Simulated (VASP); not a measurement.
# AgAu3 (P1) in VASP: notebook

Runs on AgAu3. Level: PBEsol+D3(BJ). Tasks: single point.

Program: VASP 6.6.1. These are calculated values, not measurements. Logs are shortened: lines on timing, memory, paths and dates and some standing lists are left out, and cuts for length are marked.

## Step 1: The structure

The typed cell holds 4 atoms: a = 4.122 Å, b = 4.122 Å, c = 4.122 Å, α = 90.00°, β = 90.00°, γ = 90.00°.

The cell comes from a database or a generator and needn't be the stable form of this composition.

## Step 2: Single point, PBEsol+D3(BJ)

Contents of INCAR:

```
ALGO = Normal
EDIFF = 1E-6
ENCUT = 520
GGA = PS
ISIF = 2
ISMEAR = 1
IVDW = 12
LASPH = True
LCHARG = True
LELF = True
LREAL = False
LVHAR = True
LWAVE = False
NBANDS = 30
NELM = 100
PREC = Accurate
SIGMA = 0.1
```

Contents of KPOINTS:

```
k-points
0
Gamma
  4 4 4
```

Contents of POSCAR:

```
AgAu3
1.0
    4.1216300000      0.0000000000      0.0000000000
    0.0000000000      4.1216300000      0.0000000000
    0.0000000000      0.0000000000      4.1216300000
Ag Au
1 3
Direct
    0.4981900000      0.4968200000      0.5026500000
    0.4991800000      0.0035900000      0.9946400000
    0.0066900000      0.4932600000      0.9939200000
    0.0032200000      0.0026000000      0.4962300000
```

Potentials or basis: VASP PAW PBE potentials, release 64 (Ag, Au).

Started as:

```
cat potpaw_PBE.64/Ag/POTCAR potpaw_PBE.64/Au/POTCAR > POTCAR
mpirun -np 1 vasp_std > vasp.out
```

OUTCAR:

```text
EDIFF = 1E-6
   ENCUT = 520
   GGA = PS
   ISIF = 2
   ISMEAR = 1
   IVDW = 12
   LASPH = True
   LREAL = False
   NELM = 100
   PREC = Accurate
 IVDW          = 12

 ion  position               nearest neighbor table
   1  0.498  0.497  0.503-   3 2.86   2 2.87   4 2.88   2 2.91   4 2.91   3 2.91   3 2.92   4 2.92
                             2 2.92   4 2.95   2 2.96   3 2.96
   2  0.499  0.004  0.995-   3 2.86   1 2.87   4 2.90   3 2.91   4 2.91   1 2.91   1 2.92   4 2.92
                             3 2.92   4 2.93   1 2.96   3 2.97
   3  0.007  0.493  0.994-   2 2.86   1 2.86   4 2.88   4 2.89   2 2.91   1 2.91   1 2.92   2 2.92
                             4 2.94   4 2.95   1 2.96   2 2.97
   4  0.003  0.003  0.496-   3 2.88   1 2.88   3 2.89   2 2.90   2 2.91   1 2.91   1 2.92   2 2.92
                             2 2.93   3 2.94   1 2.95   3 2.95

  LATTYP: Found a simple cubic cell.
 ALAT       =     4.1216300000

  Lattice vectors:

 A1 = (   4.1216300000,   0.0000000000,   0.0000000000)
 A2 = (   0.0000000000,   4.1216300000,   0.0000000000)
 A3 = (   0.0000000000,   0.0000000000,   4.1216300000)

Analysis of symmetry for initial positions (statically):
=====================================================================
 Subroutine PRICEL returns:
 Original cell was already a primitive cell.

 Routine SETGRP: Setting up the symmetry group for a
 simple cubic supercell.

 Subroutine GETGRP returns: Found  1 space group operations
 (whereof  1 operations were pure point group operations)
 out of a pool of 48 trial point group operations.

The static configuration has the point symmetry C_1 .

Analysis of symmetry for dynamics (positions and initial velocities):
=====================================================================
 Subroutine PRICEL returns:
 Original cell was already a primitive cell.

 Routine SETGRP: Setting up the symmetry group for a
 simple cubic supercell.

 Subroutine GETGRP returns: Found  1 space group operations
 (whereof  1 operations were pure point group operations)
 out of a pool of 48 trial point group operations.

The dynamic configuration has the point symmetry C_1 .

 Subroutine INISYM returns: Found  1 space group operations
 (whereof  1 operations are pure point group operations),
 and found     1 'primitive' translations

----------------------------------------------------------------------------------------

[... 96 lines left out ...]
   EDIFF  = 0.1E-05   stopping-criterion for ELM
   LREAL  =      F    real-space projection
   EDIFFG = 0.1E-04   stopping-criterion for IOM
   NSW    =      0    number of steps for IOM
   IBRION =     -1    ionic relax: 0-MD 1-quasi-New 2-CG
   NFREE  =      0    steps in history (QN), initial steepest desc. (CG)
   ISIF   =      2    stress and relaxation
   ISYM   =      2    0-nonsym 1-usesym 2-fastsym
   POTIM  = 0.5000    time-step for ionic-motion
   TEBEG  =    0.0;   TEEND  =   0.0 temperature during run
   PSTRESS=    0.0 pullay stress
   NELECT =      44.0000    total number of electrons
   NUPDOWN=      -1.0000    fix difference up-down
   EMIN   =  10.00;   EMAX   =-10.00  energy-range for DOS
   EFERMI =   0.00;   METHOD = LEGACY
   ISMEAR =     1;   SIGMA  =   0.10  broadening in eV -4-tet -1-fermi 0-gaus
   EFERMI_NEDOS =   21; number of points for ismear=-14 and -15
   IALGO  =     38    algorithm
   IMIX   =      4    mixing-type and parameters
     AMIX     =   0.40;   BMIX     =  1.00
     AMIX_MAG =   1.60;   BMIX_MAG =  1.00
  volume/ion in A,a.u.               =      17.50       118.13
  Fermi-wavevector in a.u.,A,eV,Ry     =   1.402243  2.649856 26.752951  1.966286
  Thomas-Fermi vector in A             =   2.525024
   LORBIT       =      0    0 simple, 1 ext, 2 COOP (PROOUT), +10 PAW based schemes
   GGA     = PS    functional components
   LHFCALC =     F    Hartree Fock is set to
   AEXX    =    0.0000 exact exchange contribution
   IVDW    =    12    specifies the selected vdW correction
   LEPSILON=     F    determine dielectric tensor
   LRPA    =     F    only Hartree local field effects (RPA)
 non-spin polarized calculation
 Methfessel and Paxton  Order N= 1 SIGMA  =   0.10
  energy-cutoff  :      520.00
  volume of cell :       70.02
 maximum number of plane-waves:      1924
 NGX is ok and might be reduce to    32
   NGX = 15   NGY = 15   NGZ = 15

 number of electron      44.0000003 magnetization

 Free energy of the ion-electron system (eV)
  ---------------------------------------------------
  ext. energy  EPLUGINS =         0.00000000
  ---------------------------------------------------
  free energy    TOTEN  =       -15.11579420 eV

  energy without entropy =      -15.11546209  energy(sigma->0) =      -15.11568349

 E-fermi :   8.5581     XC(G=0): -12.6134

 val. band max:        8.5100996582   @ k =   0.5000   0.5000   0.0000
 cond. band min:       8.6042811558   @ k =   0.2500   0.2500   0.0000
 fundamental gap:      0.0941814976
 Fermi energy:         8.5581383419

 k-point     1 :       0.0000    0.0000    0.0000
  band No.  band energies     occupation
      1      -0.6210      2.00000
      2       1.8947      2.00000
      3       1.9439      2.00000
      4       1.9460      2.00000
      5       2.1680      2.00000
      6       2.1746      2.00000
[... 781 lines left out ...]
     29      19.5744      0.00000
     30      19.6993      0.00000

 [... further k-points ...]

------------------------ aborting loop because EDIFF is reached ----------------------------------------

 Edisp (eV)   -2.37002

 E8    (eV) :    -1.5947

  FORCE on cell =-STRESS in cart. coord.  units (eV):
  Direction    XX          YY          ZZ          XY          YZ          ZX
  --------------------------------------------------------------------------------------
  -------------------------------------------------------------------------------------
  Total      -4.89251    -4.90317    -4.89369    -0.02354    -0.00822    -0.01923
  in kB    -111.95286  -112.19687  -111.97978    -0.53864    -0.18817    -0.44002
  external pressure =     -112.04 kB  Pullay stress =        0.00 kB

 VOLUME and BASIS-vectors are now :
 -----------------------------------------------------------------------------
  energy-cutoff  :      520.00
  volume of cell :       70.02
      direct lattice vectors                 reciprocal lattice vectors
     4.121630000  0.000000000  0.000000000     0.242622458  0.000000000  0.000000000
     0.000000000  4.121630000  0.000000000     0.000000000  0.242622458  0.000000000
     0.000000000  0.000000000  4.121630000     0.000000000  0.000000000  0.242622458

 POSITION                                       TOTAL-FORCE (eV/Angst)
 -----------------------------------------------------------------------------------
      2.05335      2.04771      2.07174         0.163826      0.166451     -0.185809
      2.05744      0.01480      4.09954         0.164389     -0.224092      0.123283
      0.02757      2.03304      4.09657        -0.198774      0.261004      0.137847
      0.01327      0.01072      2.04528        -0.129441     -0.203363     -0.075320
 -----------------------------------------------------------------------------------
    total drift:                                0.000123      0.000122     -0.000259

  FREE ENERGIE OF THE ION-ELECTRON SYSTEM (eV)
  ---------------------------------------------------
  free  energy   TOTEN  =       -17.4858139856 eV

  energy  without entropy=      -17.4854818773  energy(sigma->0) =      -17.48570328
```

OSZICAR:

```text
N       E                     dE             d eps       ncg     rms          rms(c)
DAV:   1     0.291438271939E+03    0.29144E+03   -0.23011E+04  2160   0.144E+03
DAV:   2    -0.909590735155E+01   -0.30053E+03   -0.28633E+03  2354   0.327E+02
DAV:   3    -0.164751245723E+02   -0.73792E+01   -0.73008E+01  2454   0.529E+01
DAV:   4    -0.165153480217E+02   -0.40223E-01   -0.40214E-01  2346   0.403E+00
DAV:   5    -0.165157208065E+02   -0.37278E-03   -0.37278E-03  2460   0.425E-01    0.155E+01
DAV:   6    -0.151983303368E+02    0.13174E+01   -0.32781E+00  2250   0.130E+01    0.967E+00
DAV:   7    -0.151276303004E+02    0.70700E-01   -0.18092E-01  2388   0.337E+00    0.488E+00
DAV:   8    -0.151165664351E+02    0.11064E-01   -0.18101E-02  2352   0.175E+00    0.374E-01
DAV:   9    -0.151157715905E+02    0.79484E-03   -0.22979E-03  2388   0.845E-01    0.128E-01
DAV:  10    -0.151157956929E+02   -0.24102E-04   -0.36531E-04  2370   0.188E-01    0.500E-02
DAV:  11    -0.151157944195E+02    0.12734E-05   -0.75990E-05  2310   0.137E-01    0.172E-02
DAV:  12    -0.151157941967E+02    0.22282E-06   -0.64039E-06  2370   0.449E-02
   1 F= -.17485814E+02 E0= -.17485703E+02  d E =-.332108E-03
```

Wall time 40 s (1 thread of Intel Xeon Platinum 8259CL at 2.50GHz (Skylake/Cascade Lake), shared host); peak memory 0.23 GiB.

Results:

| Property | Result |
| --- | --- |
| Free energy | -17.4858 eV |
| Pressure | -11.2 GPa |
| Largest force | 0.356 eV/Å |
| Band gap on the k mesh | none (metal or under the smearing width) |
| Dispersion energy per atom | -0.593 eV |

Forces on the atoms (eV/Å):
```
Ag   0.164  0.166 -0.186
Au   0.164 -0.224  0.123
Au  -0.199  0.261  0.138
Au  -0.129 -0.203 -0.075
```

Caveat: the k mesh is coarse (spacing up to 0.38 Å⁻¹), so the values aren't converged; the PAW data sets were made with another functional, which shifts forces and pressure a little; pairwise dispersion overbinds metals, which lowers pressure and volume. The run has no spin-orbit coupling, so splittings on Au are missing.

## Step 3: Single point, PBEsol+D3(BJ)

Contents of INCAR:

```
SYSTEM = AgAu3
PREC = Accurate ; ENCUT = 520
EDIFF = 1E-7 ; ISMEAR = 1
SIGMA = 0.1 ; LREAL = .False.
LASPH = .True. ; NELM = 80
ALGO = Normal ; ISIF = 2
LWAVE = .False. ; LCHARG = .False.
GGA = PS ; IVDW = 12
NBANDS = 30
```

Contents of KPOINTS:

```
Automatic mesh
0
Gamma
  4 4 4
  0 0 0
```

POSCAR: that of step 2 with these lines changed.

```diff
@@ -10,3 +10,3 @@
     0.4991800000      0.0035900000      0.9946400000
-    0.0066900000      0.4932600000      0.9939200000
+    0.0066900000      0.4944731123      0.9939200000
     0.0032200000      0.0026000000      0.4962300000
```

Potentials or basis: VASP PAW PBE potentials, release 64 (Ag, Au).

Started as:

```
cat potpaw_PBE.64/Ag/POTCAR potpaw_PBE.64/Au/POTCAR > POTCAR
mpirun -np 1 vasp_std > vasp.out
```

OUTCAR:

```text
SYSTEM = AgAu3
   PREC = Accurate
   ENCUT = 520
   EDIFF = 1E-7
   ISMEAR = 1
   LREAL = .False.
   LASPH = .True.
   NELM = 80
   ISIF = 2
   GGA = PS
   IVDW = 12
 IVDW          = 12

 ion  position               nearest neighbor table
   1  0.498  0.497  0.503-   3 2.86   2 2.87   4 2.88   2 2.91   4 2.91   3 2.91   3 2.92   4 2.92
                             2 2.92   4 2.95   2 2.96   3 2.96
   2  0.499  0.004  0.995-   3 2.87   1 2.87   4 2.90   4 2.91   3 2.91   1 2.91   1 2.92   3 2.92
                             4 2.92   4 2.93   1 2.96   3 2.96
   3  0.007  0.494  0.994-   1 2.86   2 2.87   4 2.88   4 2.90   2 2.91   1 2.91   1 2.92   2 2.92
                             4 2.93   4 2.94   2 2.96   1 2.96
   4  0.003  0.003  0.496-   1 2.88   3 2.88   3 2.90   2 2.90   2 2.91   1 2.91   1 2.92   2 2.92
                             2 2.93   3 2.93   3 2.94   1 2.95

  LATTYP: Found a simple cubic cell.
 ALAT       =     4.1216300000

  Lattice vectors:

 A1 = (   4.1216300000,   0.0000000000,   0.0000000000)
 A2 = (   0.0000000000,   4.1216300000,   0.0000000000)
 A3 = (   0.0000000000,   0.0000000000,   4.1216300000)

Analysis of symmetry for initial positions (statically):
=====================================================================
 Subroutine PRICEL returns:
 Original cell was already a primitive cell.

 Routine SETGRP: Setting up the symmetry group for a
 simple cubic supercell.

 Subroutine GETGRP returns: Found  1 space group operations
 (whereof  1 operations were pure point group operations)
 out of a pool of 48 trial point group operations.

The static configuration has the point symmetry C_1 .

Analysis of symmetry for dynamics (positions and initial velocities):
=====================================================================
 Subroutine PRICEL returns:
 Original cell was already a primitive cell.

 Routine SETGRP: Setting up the symmetry group for a
 simple cubic supercell.

 Subroutine GETGRP returns: Found  1 space group operations
 (whereof  1 operations were pure point group operations)
 out of a pool of 48 trial point group operations.

The dynamic configuration has the point symmetry C_1 .
[... 126 lines left out ...]
  Thomas-Fermi vector in A             =   2.525024
   LORBIT       =      0    0 simple, 1 ext, 2 COOP (PROOUT), +10 PAW based schemes
   GGA     = PS    functional components
   LHFCALC =     F    Hartree Fock is set to
   AEXX    =    0.0000 exact exchange contribution
   IVDW    =    12    specifies the selected vdW correction
   LEPSILON=     F    determine dielectric tensor
   LRPA    =     F    only Hartree local field effects (RPA)
 non-spin polarized calculation
 Methfessel and Paxton  Order N= 1 SIGMA  =   0.10
  energy-cutoff  :      520.00
  volume of cell :       70.02
 maximum number of plane-waves:      1924
 NGX is ok and might be reduce to    32
   NGX = 15   NGY = 15   NGZ = 15

 number of electron      44.0000002 magnetization

 Free energy of the ion-electron system (eV)
  ---------------------------------------------------
  ext. energy  EPLUGINS =         0.00000000
  ---------------------------------------------------
  free energy    TOTEN  =       -15.11702696 eV

  energy without entropy =      -15.11673426  energy(sigma->0) =      -15.11692939

 E-fermi :   8.5577     XC(G=0): -12.6135

 val. band max:        8.5076444420   @ k =   0.5000   0.5000   0.0000
 cond. band min:       8.6042450471   @ k =   0.2500   0.2500   0.0000
 fundamental gap:      0.0966006051
 Fermi energy:         8.5577266381

 k-point     1 :       0.0000    0.0000    0.0000
  band No.  band energies     occupation
      1      -0.6208      2.00000
      2       1.8952      2.00000
      3       1.9442      2.00000
      4       1.9461      2.00000
      5       2.1687      2.00000
      6       2.1749      2.00000
[... 781 lines left out ...]
     29      19.5744      0.00000
     30      19.6923      0.00000

 [... further k-points ...]

------------------------ aborting loop because EDIFF is reached ----------------------------------------

 Edisp (eV)   -2.37002

 E8    (eV) :    -1.5947

  FORCE on cell =-STRESS in cart. coord.  units (eV):
  Direction    XX          YY          ZZ          XY          YZ          ZX
  --------------------------------------------------------------------------------------
  -------------------------------------------------------------------------------------
  Total      -4.90821    -4.91587    -4.90869    -0.01990    -0.00903    -0.01925
  in kB    -112.31208  -112.48745  -112.32306    -0.45526    -0.20653    -0.44044
  external pressure =     -112.37 kB  Pullay stress =        0.00 kB

 VOLUME and BASIS-vectors are now :
 -----------------------------------------------------------------------------
  energy-cutoff  :      520.00
  volume of cell :       70.02
      direct lattice vectors                 reciprocal lattice vectors
     4.121630000  0.000000000  0.000000000     0.242622458  0.000000000  0.000000000
     0.000000000  4.121630000  0.000000000     0.000000000  0.242622458  0.000000000
     0.000000000  0.000000000  4.121630000     0.000000000  0.000000000  0.242622458

 POSITION                                       TOTAL-FORCE (eV/Angst)
 -----------------------------------------------------------------------------------
      2.05335      2.04771      2.07174         0.163849      0.162465     -0.185814
      2.05744      0.01480      4.09954         0.164140     -0.207303      0.123301
      0.02757      2.03804      4.09657        -0.198512      0.231542      0.137802
      0.01327      0.01072      2.04528        -0.129478     -0.186704     -0.075289
 -----------------------------------------------------------------------------------
    total drift:                                0.000091      0.000114     -0.000167

  FREE ENERGIE OF THE ION-ELECTRON SYSTEM (eV)
  ---------------------------------------------------
  free  energy   TOTEN  =       -17.4870453851 eV

  energy  without entropy=      -17.4867526799  energy(sigma->0) =      -17.48694782
```

stdout:

```text
POSCAR found type information on POSCAR AgAu
 POSCAR found :  2 types and       4 ions
 scaLAPACK will be used
 -----------------------------------------------------------------------------
|                                                                             |
|                                                                             |
|     You enforced a specific xc type in the INCAR file but a different       |
|     I HOPE YOU KNOW WHAT YOU ARE DOING!                                     |
|                                                                             |
 -----------------------------------------------------------------------------

 LDA part: xc-table for (Slater+PW92), standard interpolation
 POSCAR, INCAR and KPOINTS ok, starting setup
 FFT: planning ... GRIDC
 FFT: planning ... GRID_SOFT
 FFT: planning ... GRID
 WAVECAR not read
 entering main loop
```

Wall time 46 s (1 thread of Intel Xeon Platinum 8259CL at 2.50GHz (Skylake/Cascade Lake), shared host); peak memory 0.23 GiB.

Results:

```yaml
Free_energy: -17.4870 eV
Pressure: -11.2 GPa
Largest_force: 0.335 eV/Å
Band_gap_on_the_k_mesh: none (metal or under the smearing width)
Dispersion_energy_per_atom: -0.593 eV
```

Forces in eV/Å, atoms in the order of the input:
```
Ag   0.164  0.162 -0.186
Au   0.164 -0.207  0.123
Au  -0.199  0.232  0.138
Au  -0.129 -0.187 -0.075
```

Caveat: the k mesh is coarse (spacing up to 0.38 Å⁻¹), so the values aren't converged; the PAW data sets were made with another functional, which shifts forces and pressure a little; pairwise dispersion overbinds metals, which lowers pressure and volume. The run has no spin-orbit coupling, so splittings on Au are missing.
